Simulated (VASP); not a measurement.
# SbAs (R3m) in VASP: settings compared, part 2 of 2

VASP 6.6.1. The steps go on from the part before.

### Step 3. Single point, LDA

This run uses another cell than the first one, of 24.48 Å³/atom.

The input, INCAR:

```
  PREC = Accurate
  ENCUT = 520
  EDIFF = 1E-6
  ISMEAR = -1
  SIGMA = 0.1
  LREAL = False
  LASPH = True
  NELM = 60
  ALGO = Normal
  ISIF = 2
  LWAVE = False
  LCHARG = True
  GGA = CA
  LELF = True
  LVHAR = True
  NBANDS = 12
```

The input, KPOINTS:

```
regular mesh
0
Gamma
  8 8 8
```

The input, POSCAR:

```
SbAs
1.0
    2.0145276438      1.1630880774      3.4825947282
   -2.0145276438      1.1630880774      3.4825947282
    0.0000000000     -2.3261761549      3.4825947282
Sb As
1 1
Direct
    0.2337489755      0.2337489755      0.2337489755
    0.7662490245      0.7662490245      0.7662490245
```

Potentials or basis: VASP PAW LDA potentials, release 64 (Sb, As).

Command:

```bash
$ cat potpaw_LDA.64/Sb/POTCAR potpaw_LDA.64/As/POTCAR > POTCAR
$ mpirun -np 1 vasp_std > vasp.out
```

OUTCAR:

```text
PREC = Accurate
   ENCUT = 520
   EDIFF = 1E-6
   ISMEAR = -1
   LREAL = False
   LASPH = True
   NELM = 60
   ISIF = 2
   GGA = CA

 ion  position               nearest neighbor table
   1  0.234  0.234  0.234-   2 2.72   2 2.72   2 2.72   2 3.12   2 3.12   2 3.12
   2  0.766  0.766  0.766-   1 2.72   1 2.72   1 2.72   1 3.12   1 3.12   1 3.12

  LATTYP: Found a trigonal (rhomboedric) cell.
 ALAT       =     4.1880259723
 COS(alpha) =     0.5372379615

  Lattice vectors:

 A1 = (   2.0145276438,   1.1630880774,   3.4825947282)
 A2 = (  -2.0145276438,   1.1630880774,   3.4825947282)
 A3 = (   0.0000000000,  -2.3261761549,   3.4825947282)

Analysis of symmetry for initial positions (statically):
=====================================================================
 Subroutine PRICEL returns:
 Original cell was already a primitive cell.

 Routine SETGRP: Setting up the symmetry group for a
 trigonal (rhombohedral) supercell.

 Subroutine GETGRP returns: Found  6 space group operations
 (whereof  6 operations were pure point group operations)
 out of a pool of 12 trial point group operations.
[... 173 lines left out ...]
      3       4.8146      2.00000
      4       5.0247      2.00000
      5       5.0247      2.00000
      6       9.4500      0.00000
      7      10.1809      0.00000
      8      10.1809      0.00000
      9      12.6486      0.00000
     10      12.6486      0.00000
     11      12.9064      0.00000
     12      14.4888      0.00000
[... 331 lines left out ...]
 k-point    24 :       0.3750    0.1250    0.1250
  band No.  band energies     occupation
      1      -5.9679      2.00000
      2      -1.1304      2.00000
      3       3.3164      2.00000
      4       5.3133      2.00000
      5       7.0963      0.87180
      6       7.2879      0.20419
      7       7.8423      0.00089
      8      10.4362      0.00000
      9      12.5944      0.00000
     10      13.6445      0.00000
     11      15.1855      0.00000
     12      17.0535      0.00000

 [... further k-points ...]

------------------------ aborting loop because EDIFF is reached ----------------------------------------

  FORCE on cell =-STRESS in cart. coord.  units (eV):
  Direction    XX          YY          ZZ          XY          YZ          ZX
  --------------------------------------------------------------------------------------
  -------------------------------------------------------------------------------------
  Total        0.1133286      0.1133286      0.0797610      0.0000000     -0.0000000      0.0000000
  in kB        3.7086007      3.7086007      2.6101244      0.0000000     -0.0000000      0.0000000
  external PRESSURE =       3.3424419 kB  Pullay stress =       0.0000000 kB

 VOLUME and BASIS-vectors are now :
 -----------------------------------------------------------------------------
  energy-cutoff  :      520.00
  volume of cell :       48.96
      direct lattice vectors                 reciprocal lattice vectors
     2.014527644  1.163088077  3.482594728     0.248197140  0.143296686  0.095714075
    -2.014527644  1.163088077  3.482594728    -0.248197140  0.143296686  0.095714075
     0.000000000 -2.326176155  3.482594728     0.000000000 -0.286593371  0.095714075

 POSITION                                       TOTAL-FORCE (eV/Angst)
 -----------------------------------------------------------------------------------
      0.00000     -0.00000      2.44216         0.000000     -0.000000      0.062959
      0.00000     -0.00000      8.00560         0.000000      0.000000     -0.062959
 -----------------------------------------------------------------------------------
    total drift:                                0.000000     -0.000000      0.000412

  FREE ENERGIE OF THE ION-ELECTRON SYSTEM (eV)
  ---------------------------------------------------
  free  energy   TOTEN  =       -10.2428225217 eV

  energy  without entropy=      -10.2332415283  energy(sigma->0) =      -10.23803203
```

OSZICAR:

```text
N       E                     dE             d eps       ncg     rms          rms(c)
DAV:   1     0.329653687413E+02    0.32965E+02   -0.38349E+03  1560   0.676E+02
DAV:   2    -0.835375953771E+01   -0.41319E+02   -0.39902E+02  2212   0.109E+02
DAV:   3    -0.103150036417E+02   -0.19612E+01   -0.19507E+01  1928   0.269E+01
DAV:   4    -0.103291021417E+02   -0.14099E-01   -0.14097E-01  1832   0.276E+00
DAV:   5    -0.103292335205E+02   -0.13138E-03   -0.13138E-03  1936   0.280E-01    0.345E+00
DAV:   6    -0.102535869140E+02    0.75647E-01   -0.23691E-01  1708   0.158E+00    0.210E+00
DAV:   7    -0.102449123168E+02    0.86746E-02   -0.29847E-02  1932   0.805E-01    0.719E-01
DAV:   8    -0.102428731521E+02    0.20392E-02   -0.35215E-03  1664   0.271E-01    0.857E-02
DAV:   9    -0.102428223007E+02    0.50851E-04   -0.52393E-04  1868   0.116E-01    0.472E-02
DAV:  10    -0.102428229203E+02   -0.61957E-06   -0.22331E-05  1908   0.288E-02    0.239E-02
DAV:  11    -0.102428225674E+02    0.35294E-06   -0.12278E-05  1792   0.126E-02    0.391E-03
DAV:  12    -0.102428225217E+02    0.45619E-07   -0.88031E-07  1000   0.543E-03
   1 F= -.10242823E+02 E0= -.10238032E+02  d E =-.958099E-02
```

Wall time 15 s (1 thread of Intel Xeon Platinum 8488C (Sapphire Rapids), shared host); peak memory 0.18 GiB.

Results:

```
Free energy            : -10.2428 eV
Pressure               : 0.3 GPa
Largest force          : 0.063 eV/Å
Band gap on the k mesh : zero (bands 5 and 6 overlap by 0.24 eV)
```

Forces in eV/Å, atoms in the order of the input:
```
Sb   0.000  0.000  0.063
As   0.000  0.000 -0.063
```

Stress tensor (GPa, compression positive):
```
0.37 0.00 0.00
0.00 0.37 0.00
0.00 0.00 0.26
```

Caveat: semilocal functionals underestimate gaps, and a narrow one can read as zero; spin-orbit coupling is left out, which moves the levels of the heavy elements.

### Step 4. Single point, PBEsol

This run uses another cell than the first one, of 25.03 Å³/atom.

The input, INCAR:

```
PREC     = Accurate       # precision mode
ENCUT    = 520            # plane-wave cutoff, eV
EDIFF    = 1E-6           # SCF threshold, eV
ISMEAR   = -1             # smearing method
SIGMA    = 0.1            # smearing width, eV
LREAL    = F              # projectors in reciprocal space
LASPH    = T              # aspherical terms in the spheres
NELM     = 80             # most SCF steps
ALGO     = Normal         # electronic algorithm
ISIF     = 2              # what is computed and relaxed
LWAVE    = F              # write WAVECAR
LCHARG   = F              # write CHGCAR
GGA      = PS             # functional
NBANDS   = 12             # bands
```

The input, KPOINTS:

```
Automatic mesh
0
Gamma
  8 8 8
```

The input, POSCAR:

```
SbAs
1.0
    2.0260728020      1.1697536776      3.5210058648
   -2.0260728020      1.1697536776      3.5210058648
    0.0000000000     -2.3395073552      3.5210058648
Sb As
1 1
Direct
    0.2334415204      0.2334415204      0.2334415204
    0.7665564796      0.7665564796      0.7665564796
```

Potentials or basis: VASP PAW PBE potentials, release 64 (Sb, As).

Command:

```bash
$ cat potpaw_PBE.64/Sb/POTCAR potpaw_PBE.64/As/POTCAR > POTCAR
$ mpirun -np 1 vasp_std > vasp.out
```

Wall time 16 s (1 thread of Intel Xeon Platinum 8488C (Sapphire Rapids), shared host); peak memory 0.19 GiB.

It converged, with:

```yaml
Free_energy: -9.7070 eV
Pressure: 0.2 GPa
Largest_force: 0.051 eV/Å
Band_gap_on_the_k_mesh: zero (bands 5 and 6 overlap by 0.24 eV)
```

Forces in eV/Å, atoms in the order of the input:
```
Sb   0.000  0.000  0.051
As   0.000  0.000 -0.051
```

Stress tensor (GPa, compression positive):
```
0.27 0.00 0.00
0.00 0.27 0.00
0.00 0.00 0.11
```

Levels at points of the mesh, in eV from the Fermi level:
| k point | band 3 | band 4 | band 5 | band 6 | band 7 | band 8 |
| --- | --- | --- | --- | --- | --- | --- |
| (0.00, 0.00, 0.00) | -2.24 | -2.00 | -2.00 | 2.32 | 3.07 | 3.07 |
| (0.50, 0.00, 0.00) | -2.17 | -2.04 | -0.54 | -0.22 | 0.40 | 0.58 |
| (0.50, 0.50, 0.00) | -6.00 | -4.11 | -4.03 | 1.55 | 5.36 | 5.95 |
| (0.50, 0.50, 0.50) | -1.55 | -1.55 | -0.70 | 0.23 | 0.23 | 1.26 |

Caveat: semilocal functionals underestimate gaps, and a narrow one can read as zero; the PAW data sets were made with another functional, which shifts forces and pressure a little; spin-orbit coupling is left out, which moves the levels of the heavy elements.

### Step 5. Overview

```tsv
level	potentials or basis	cell	gap on the mesh (eV)	pressure (GPa)	largest force (eV/Å)
PBEsol+D3(BJ)	VASP PAW PBE potentials, release 64 (Sb, As)	a = 4.124 Å, angles 58.1°, 2 atoms, atomic positions A	none	0.3	0.06
LDA	VASP PAW LDA potentials, release 64 (Sb, As)	a = 4.188 Å, angles 57.5°, 2 atoms, atomic positions B	none	0.3	0.06
PBEsol	VASP PAW PBE potentials, release 64 (Sb, As)	a = 4.227 Å, angles 57.3°, 2 atoms, atomic positions C	none	0.2	0.05
```

Alike in all rows: task single point; no spin polarisation; k mesh 8 × 8 × 8; cutoff (eV) 520; smearing fermi-dirac 0.1 eV.

Caveats: semilocal functionals underestimate gaps, and a narrow one can read as zero; spin-orbit coupling is left out, which moves the levels of the heavy elements; the PAW data sets were made with another functional, which shifts forces and pressure a little (at least some runs).

Total energies depend on the potentials used, so only differences within one code and one set of settings carry meaning.
